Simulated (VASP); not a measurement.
# MoW (Cmmm) in VASP: notebook

MoW is run at these levels: PBEsol, LDA; tasks: single point.

Program: VASP 6.6.1. These are calculated values, not measurements. Logs are shortened: lines on timing, memory, paths and dates and some standing lists are left out, and cuts for length are marked.

**1. The cell of the first run**

It takes space group Cmmm (No. 65, orthorhombic). The conventional cell has a = 3.175 Å, b = 4.482 Å, c = 4.573 Å, α = 90.00°, β = 90.00°, γ = 90.00°. Within 3.6 Å of Mo (site symmetry mmm) lie 6 Mo at 2.75 to 3.18 Å and 8 W at 2.78 to 3.20 Å. W (site symmetry mmm) has 6 W at 2.75 to 3.18 Å and 8 Mo at 2.78 to 3.20 Å within 3.6 Å.

**2. Single point, PBEsol (strained)**

INCAR reads:

```
  PREC = Accurate
  ENCUT = 520
  EDIFF = 1E-7
  ISMEAR = 0
  SIGMA = 0.1
  LREAL = False
  LASPH = True
  NELM = 100
  ALGO = Normal
  ISIF = 2
  LWAVE = False
  LCHARG = False
  GGA = PS
  NBANDS = 21
```

KPOINTS reads:

```
regular mesh
0
Gamma
  16 16 10
```

POSCAR reads:

```
MoW
1.0
    1.5875107629     -2.2411810321      0.0000000000
    1.5875107629      2.2411810321      0.0000000000
    0.0000000000      0.0000000000      4.5725123159
Mo W
1 1
Direct
    0.0000000000      0.0000000000      0.0000000000
    0.5000000000      0.5000000000      0.5000000000
```

Potentials or basis: VASP PAW PBE potentials, release 64 (Mo_sv, W_sv).

Started as:

```console
cat potpaw_PBE.64/Mo_sv/POTCAR potpaw_PBE.64/W_sv/POTCAR > POTCAR
mpirun -np 1 vasp_std > vasp.out
```

OUTCAR:

```text
PREC = Accurate
   ENCUT = 520
   EDIFF = 1E-7
   ISMEAR = 0
   LREAL = False
   LASPH = True
   NELM = 100
   ISIF = 2
   GGA = PS

 ion  position               nearest neighbor table
   1  0.000  0.000  0.000-   2 2.78   2 2.78   2 2.78   2 2.78   2 3.20   2 3.20   2 3.20   2 3.20

   2  0.500  0.500  0.500-   1 2.78   1 2.78   1 2.78   1 2.78   1 3.20   1 3.20   1 3.20   1 3.20

  LATTYP: Found a base centered orthorhombic cell.
 ALAT       =     3.1750215258
 B/A-ratio  =     1.4117580079
 C/A-ratio  =     1.4401515954

  Lattice vectors:

 A1 = (   1.5875107629,  -2.2411810321,   0.0000000000)
 A2 = (   1.5875107629,   2.2411810321,   0.0000000000)
 A3 = (   0.0000000000,   0.0000000000,   4.5725123159)

Analysis of symmetry for initial positions (statically):
=====================================================================
 Subroutine PRICEL returns:
 Original cell was already a primitive cell.

 Routine SETGRP: Setting up the symmetry group for a
 base centered orthorhombic supercell.

 Subroutine GETGRP returns: Found  8 space group operations
 (whereof  8 operations were pure point group operations)
 out of a pool of  8 trial point group operations.

The static configuration has the point symmetry D_2h.

Analysis of symmetry for dynamics (positions and initial velocities):
=====================================================================
 Subroutine PRICEL returns:
 Original cell was already a primitive cell.

 Routine SETGRP: Setting up the symmetry group for a
 base centered orthorhombic supercell.

 Subroutine GETGRP returns: Found  8 space group operations
 (whereof  8 operations were pure point group operations)
 out of a pool of  8 trial point group operations.

The dynamic configuration has the point symmetry D_2h.

 Subroutine INISYM returns: Found  8 space group operations
 (whereof  8 operations are pure point group operations),
 and found     1 'primitive' translations

----------------------------------------------------------------------------------------

                                     Primitive cell

  volume of cell :      32.5371

  direct lattice vectors                    reciprocal lattice vectors
     1.587510763 -2.241181032  0.000000000     0.314958495 -0.223096659  0.000000000
     1.587510763  2.241181032  0.000000000     0.314958495  0.223096659  0.000000000
     0.000000000  0.000000000  4.572512316     0.000000000  0.000000000  0.218698153

  length of vectors
     2.746467338  2.746467338  4.572512316     0.385967580  0.385967580  0.218698153

  position of ions in fractional coordinates (direct lattice)
     0.000000000  0.000000000  0.000000000
     0.500000000  0.500000000  0.500000000

  ion indices of the primitive-cell ions
   primitive index   ion index
                 1           1
                 2           2

----------------------------------------------------------------------------------------

 KPOINTS: regular mesh

Automatic generation of k-mesh.
 Grid dimensions read from file:
 generate k-points for:   16   16   10

 Generating k-lattice:

  Cartesian coordinates                     Fractional coordinates (reciprocal lattice)
     0.019684906 -0.013943541  0.000000000     0.062500000  0.000000000  0.000000000
     0.019684906  0.013943541  0.000000000     0.000000000  0.062500000  0.000000000
     0.000000000  0.000000000  0.021869815     0.000000000  0.000000000  0.100000000

  Length of vectors
     0.024122974  0.024122974  0.021869815

  Shift w.r.t. Gamma in fractional coordinates (k-lattice)
     0.000000000  0.000000000  0.000000000

 Subroutine IBZKPT returns following result:
 ===========================================

 Found    438 irreducible k-points:

 Following reciprocal coordinates:
            Coordinates               Weight
  0.000000  0.000000  0.000000      1.000000
  0.062500  0.000000  0.000000      4.000000
  0.125000  0.000000  0.000000      4.000000
  0.187500  0.000000  0.000000      4.000000
  0.250000  0.000000  0.000000      4.000000
  0.312500 -0.000000  0.000000      4.000000
[... 16 lines left out ...]
 -0.125000  0.062500  0.000000      4.000000
 -0.062500  0.062500  0.000000      2.000000
 [... further k-points ...]
   k-points           NKPTS =    438   k-points in BZ     NKDIM =    438   number of bands    NBANDS=     21
   number of dos      NEDOS =    301   number of ions     NIONS =      2
   total plane-waves  NPLWV =  14400
   dimension x,y,z NGX =    20 NGY =   20 NGZ =   36
   dimension x,y,z NGXF=    40 NGYF=   40 NGZF=   72
   ions per type =               1   1
   NGX,Y,Z   is equivalent  to a cutoff of  12.11, 12.11, 13.09 a.u.
   NGXF,Y,Z  is equivalent  to a cutoff of  24.21, 24.21, 26.18 a.u.
 SYSTEM =  unknown system
   PREC   = accura    normal or accurate (medium, high low for compatibility)
   ISTART =      0    job   : 0-new  1-cont  2-samecut
   ICHARG =      2    charge: 1-file 2-atom 10-const
   ISPIN  =      1    spin polarized calculation?
   LNONCOLLINEAR =      F non collinear calculations
   LSORBIT =      F    spin-orbit coupling
   LASPH  =      T    aspherical Exc in radial PAW
   ENCUT  =  520.0 eV  38.22 Ry    6.18 a.u.   5.11  5.11  8.50*2*pi/ulx,y,z
   NELM   =    100;   NELMIN=  2; NELMDL= -5     # of ELM steps
   EDIFF  = 0.1E-06   stopping-criterion for ELM
   LREAL  =      F    real-space projection
   EDIFFG = 0.1E-05   stopping-criterion for IOM
   NSW    =      0    number of steps for IOM
   IBRION =     -1    ionic relax: 0-MD 1-quasi-New 2-CG
   NFREE  =      0    steps in history (QN), initial steepest desc. (CG)
   ISIF   =      2    stress and relaxation
   ISYM   =      2    0-nonsym 1-usesym 2-fastsym
   POTIM  = 0.5000    time-step for ionic-motion
   TEBEG  =    0.0;   TEEND  =   0.0 temperature during run
   PSTRESS=    0.0 pullay stress
   NELECT =      28.0000    total number of electrons
   NUPDOWN=      -1.0000    fix difference up-down
   EMIN   =  10.00;   EMAX   =-10.00  energy-range for DOS
   EFERMI =   0.00;   METHOD = LEGACY
   ISMEAR =     0;   SIGMA  =   0.10  broadening in eV -4-tet -1-fermi 0-gaus
   EFERMI_NEDOS =   21; number of points for ismear=-14 and -15
   IALGO  =     38    algorithm
   IMIX   =      4    mixing-type and parameters
     AMIX     =   0.40;   BMIX     =  1.00
     AMIX_MAG =   1.60;   BMIX_MAG =  1.00
  volume/ion in A,a.u.               =      16.27       109.79
  Fermi-wavevector in a.u.,A,eV,Ry     =   1.557165  2.942615 32.990908  2.424763
  Thomas-Fermi vector in A             =   2.660855
   LORBIT       =      0    0 simple, 1 ext, 2 COOP (PROOUT), +10 PAW based schemes
   GGA     = PS    functional components
   LHFCALC =     F    Hartree Fock is set to
   AEXX    =    0.0000 exact exchange contribution
   IVDW    =     0    specifies the selected vdW correction
   LEPSILON=     F    determine dielectric tensor
   LRPA    =     F    only Hartree local field effects (RPA)
 non-spin polarized calculation
 Gauss-broadening in eV      SIGMA  =   0.10
  energy-cutoff  :      520.00
  volume of cell :       32.54
 maximum number of plane-waves:       894
   NGX = 11   NGY = 11   NGZ = 17

 number of electron      28.0000001 magnetization

 Free energy of the ion-electron system (eV)
  ---------------------------------------------------
  ext. energy  EPLUGINS =         0.00000000
  ---------------------------------------------------
  free energy    TOTEN  =       -25.52892816 eV

  energy without entropy =      -25.52366964  energy(sigma->0) =      -25.52629890

 E-fermi :  11.3367     XC(G=0): -13.4612

 val. band max:       11.3293666151   @ k =  -0.1250   0.1250   0.3000
 cond. band min:      11.3391068722   @ k =  -0.1875   0.0625   0.2000
 fundamental gap:      0.0097402571
 Fermi energy:        11.3367195875

 k-point     1 :       0.0000    0.0000    0.0000
  band No.  band energies     occupation
      1     -62.7546      2.00000
      2     -49.7421      2.00000
      3     -27.1025      2.00000
      4     -26.5835      2.00000
      5     -26.3585      2.00000
      6     -23.7526      2.00000
[... 13 lines left out ...]
     20      16.4479      0.00000
     21      21.9495      0.00000

 k-point     2 :       0.0625    0.0000    0.0000
  band No.  band energies     occupation
      1     -62.7522      2.00000
      2     -49.7376      2.00000
      3     -27.0950      2.00000
      4     -26.6019      2.00000
      5     -26.3780      2.00000
      6     -23.7524      2.00000
[... 13 lines left out ...]
     20      16.6941      0.00000
     21      21.8151      0.00000

 k-point     3 :       0.1250    0.0000    0.0000
  band No.  band energies     occupation
      1     -62.7451      2.00000
      2     -49.7245      2.00000
      3     -27.0736      2.00000
      4     -26.6688      2.00000
      5     -26.4180      2.00000
      6     -23.7520      2.00000
[... 13 lines left out ...]
     20      17.4417      0.00000
     21      21.4424      0.00000

 k-point     4 :       0.1875    0.0000    0.0000
  band No.  band energies     occupation
      1     -62.7345      2.00000
      2     -49.7048      2.00000
      3     -27.0413      2.00000
      4     -26.7947      2.00000
      5     -26.4494      2.00000
      6     -23.7514      2.00000
[... 13 lines left out ...]
     20      18.5488      0.00000
     21      20.9113      0.00000

 k-point     5 :       0.2500    0.0000    0.0000
  band No.  band energies     occupation
      1     -62.7221      2.00000
      2     -49.6815      2.00000
      3     -27.0029      2.00000
      4     -26.9579      2.00000
      5     -26.4680      2.00000
      6     -23.8104      2.00000
[... 13 lines left out ...]
     20      19.8273      0.00000
     21      20.3643      0.00000
[... 382 lines left out ...]
     20      19.2878      0.00000
     21      20.7414      0.00000

 k-point    22 :      -0.1875    0.0625    0.0000
  band No.  band energies     occupation
      1     -62.7338      2.00000
      2     -49.7038      2.00000
      3     -27.0492      2.00000
      4     -26.7661      2.00000
      5     -26.4778      2.00000
      6     -23.7386      2.00000
[... 13 lines left out ...]
     20      17.9496      0.00000
     21      21.2640      0.00000

 k-point    23 :      -0.1250    0.0625    0.0000
  band No.  band energies     occupation
      1     -62.7439      2.00000
      2     -49.7225      2.00000
      3     -27.0773      2.00000
      4     -26.6479      2.00000
      5     -26.4486      2.00000
      6     -23.7427      2.00000
[... 13 lines left out ...]
     20      16.8334      0.00000
     21      21.6797      0.00000

 k-point    24 :      -0.0625    0.0625    0.0000
  band No.  band energies     occupation
      1     -62.7503      2.00000
      2     -49.7343      2.00000
      3     -27.0933      2.00000
      4     -26.6011      2.00000
      5     -26.4020      2.00000
      6     -23.7476      2.00000
[... 13 lines left out ...]
     20      16.4086      0.00000
     21      21.8744      0.00000

 [... further k-points ...]
[... 5 lines left out ...]
  --------------------------------------------------------------------------------------
  -------------------------------------------------------------------------------------
  Total       -2.1770945     -2.2299617     -3.1632827      0.0000000      0.0000000      0.0000000
  in kB     -107.2035995   -109.8068652   -155.7650744      0.0000000      0.0000000      0.0000000
  external PRESSURE =    -124.2585130 kB  Pullay stress =       0.0000000 kB

 VOLUME and BASIS-vectors are now :
 -----------------------------------------------------------------------------
  energy-cutoff  :      520.00
  volume of cell :       32.54
      direct lattice vectors                 reciprocal lattice vectors
     1.587510763 -2.241181032  0.000000000     0.314958495 -0.223096659  0.000000000
     1.587510763  2.241181032  0.000000000     0.314958495  0.223096659  0.000000000
     0.000000000  0.000000000  4.572512316     0.000000000  0.000000000  0.218698153

 POSITION                                       TOTAL-FORCE (eV/Angst)
 -----------------------------------------------------------------------------------
      0.00000      0.00000      0.00000         0.000000     -0.000000      0.000000
      1.58751      0.00000      2.28626         0.000000      0.000000      0.000000
 -----------------------------------------------------------------------------------
    total drift:                                0.000000      0.000000      0.000000

  FREE ENERGIE OF THE ION-ELECTRON SYSTEM (eV)
  ---------------------------------------------------
  free  energy   TOTEN  =       -25.5289281610 eV

  energy  without entropy=      -25.5236696363  energy(sigma->0) =      -25.52629890
```

It took 92 s on 1 thread of Intel Xeon 6975P-C (Granite Rapids), shared host; peak memory 0.38 GiB.

Results:

```yaml
Free_energy: -25.5289 eV
Pressure: -12.4 GPa
Band_gap_on_the_k_mesh: zero (bands 14 and 15 overlap by 2.87 eV)
```

Caveat: the cell differs from its parent crystal (strained); the cell stands under tension; the PAW data sets were made with another functional, which shifts forces and pressure a little; spin-orbit coupling is left out, which moves the levels of the heavy elements.

**3. Single point, LDA (strained)**

INCAR reads:

```
PREC = Accurate ; ENCUT = 520
EDIFF = 1E-6 ; ISMEAR = 0
SIGMA = 0.1 ; LREAL = F
LASPH = T ; NELM = 100
ALGO = Normal ; ISIF = 2
LWAVE = F ; LCHARG = T
LELF = T ; LVHAR = T
NBANDS = 21
```

KPOINTS reads:

```
Automatic mesh
0
Gamma
  16 16 10
```

POSCAR reads:

```
MoW
1.0
    1.6362790126     -2.3149352550      0.0000000000
    1.6362790126      2.3149352550      0.0000000000
    0.0000000000      0.0000000000      4.6485152189
Mo W
1 1
Direct
    0.0000000000      0.0000000000      0.0000000000
    0.5000000000      0.5000000000      0.5000000000
```

Potentials or basis: VASP PAW LDA potentials, release 64 (Mo_sv, W_sv).

Started as:

```console
cat potpaw_LDA.64/Mo_sv/POTCAR potpaw_LDA.64/W_sv/POTCAR > POTCAR
mpirun -np 1 vasp_std > vasp.out
```

It took 83 s on 1 thread of Intel Xeon 6975P-C (Granite Rapids), shared host; peak memory 0.4 GiB.

Results (log left out):

```yaml
Free_energy: -25.7231 eV
Pressure: -32.5 GPa
Band_gap_on_the_k_mesh: zero (bands 14 and 15 overlap by 2.65 eV)
```

Stress tensor (GPa, compression positive):
```
-32.14   0.00   0.00
  0.00 -32.38   0.00
  0.00   0.00 -33.04
```

Levels at points of the mesh, in eV from the Fermi level:
```csv
k point,band 10,band 11,band 12,band 13,band 14,band 15,band 16,band 17,band 18,band 19
"(0.00, 0.00, 0.00)",-4.98,-2.96,-1.13,-1.13,-1.08,0.91,1.39,1.54,1.92,2.49
"(0.50, 0.00, 0.00)",-3.60,-2.72,-2.67,-1.85,-1.71,1.08,1.69,2.05,2.70,5.16
"(0.50, 0.50, 0.00)",-4.80,-4.77,-2.94,0.96,1.55,2.23,3.61,3.86,3.89,5.02
"(0.00, 0.00, 0.50)",-5.09,-2.14,-2.14,-1.57,-1.45,0.86,0.95,1.44,1.48,1.52
"(0.50, 0.00, 0.50)",-4.84,-3.00,-2.95,0.79,1.12,1.37,1.67,2.23,2.56,4.30
"(0.50, 0.50, 0.50)",-3.83,-3.05,-2.99,-0.72,-0.44,0.16,0.25,3.69,4.91,6.09
```

Caveat: the cell differs from its parent crystal (strained); the cell stands under tension; spin-orbit coupling is left out, which moves the levels of the heavy elements.

**4. Single point, PBEsol (uniaxial strain along c: +3.0 %, then relaxed in part)**

INCAR reads:

```
SYSTEM = MoW
ALGO = Normal
EDIFF = 1E-7
ENCUT = 520
GGA = PS
ISIF = 2
ISMEAR = 0
LASPH = .True.
LCHARG = .False.
LREAL = .False.
LWAVE = .False.
NBANDS = 36
NELM = 100
PREC = Accurate
SIGMA = 0.1
```

KPOINTS reads:

```
k-points
0
Gamma
  14 10 10
  0 0 0
```

POSCAR reads:

```
MoW
1.0
    3.1216936435      0.0000000000      0.0000000000
    0.0000000000      4.3986105303      0.0000000000
    0.0000000000      0.0000000000      4.5777126391
Mo W
2 2
Direct
    0.0000000000      0.0000000000      0.0000000000
    0.5000000000      0.5000000000      0.0000000000
    0.5000000000      0.0000000000      0.5000000000
    0.0000000000      0.5000000000      0.5000000000
```

Potentials or basis: VASP PAW PBE potentials, release 64 (Mo_sv, W_sv).

Started as:

```console
cat potpaw_PBE.64/Mo_sv/POTCAR potpaw_PBE.64/W_sv/POTCAR > POTCAR
mpirun -np 1 vasp_std > vasp.out
```

Run time: 4.3 min. Hardware: 1 thread of AMD EPYC 9R45 (Zen 5), shared host; peak memory 0.56 GiB.

Results (log left out):

```
Free energy            : -51.1202 eV
Pressure               : -2.9 GPa
Band gap on the k mesh : zero (bands 28 and 29 overlap by 2.05 eV)
```

Stress tensor (GPa, compression positive):
```
 0.53  0.00  0.00
 0.00  0.62  0.00
 0.00  0.00 -9.83
```

Levels at points of the mesh, in eV from the Fermi level:
```tsv
k point	band 26	band 27	band 28	band 29	band 30	band 31
(0.00, 0.00, 0.00)	-0.93	0.73	1.37	1.48	1.57	1.88
(0.50, 0.00, 0.00)	-2.71	-0.68	-0.68	-0.67	-0.67	1.01
(0.00, 0.50, 0.00)	-1.63	-0.62	-0.62	0.19	0.19	0.88
(0.50, 0.50, 0.00)	-2.03	-1.86	-1.86	1.35	1.35	2.09
(0.00, 0.00, 0.50)	-1.91	-0.85	-0.51	0.14	0.26	1.13
(0.50, 0.00, 0.50)	-2.14	-1.84	-1.84	1.23	1.23	1.39
(0.00, 0.50, 0.50)	-0.75	-0.53	-0.53	-0.48	-0.48	-0.47
(0.50, 0.50, 0.50)	1.00	1.37	1.37	1.63	1.63	2.12
```

Caveat: the cell differs from its parent crystal (uniaxial strain along c: +3.0 %, then relaxed in part); the stress differs along the axes, from -10 to 1 GPa; the PAW data sets were made with another functional, which shifts forces and pressure a little; spin-orbit coupling is left out, which moves the levels of the heavy elements.

(Continued in part 2 of 2.)
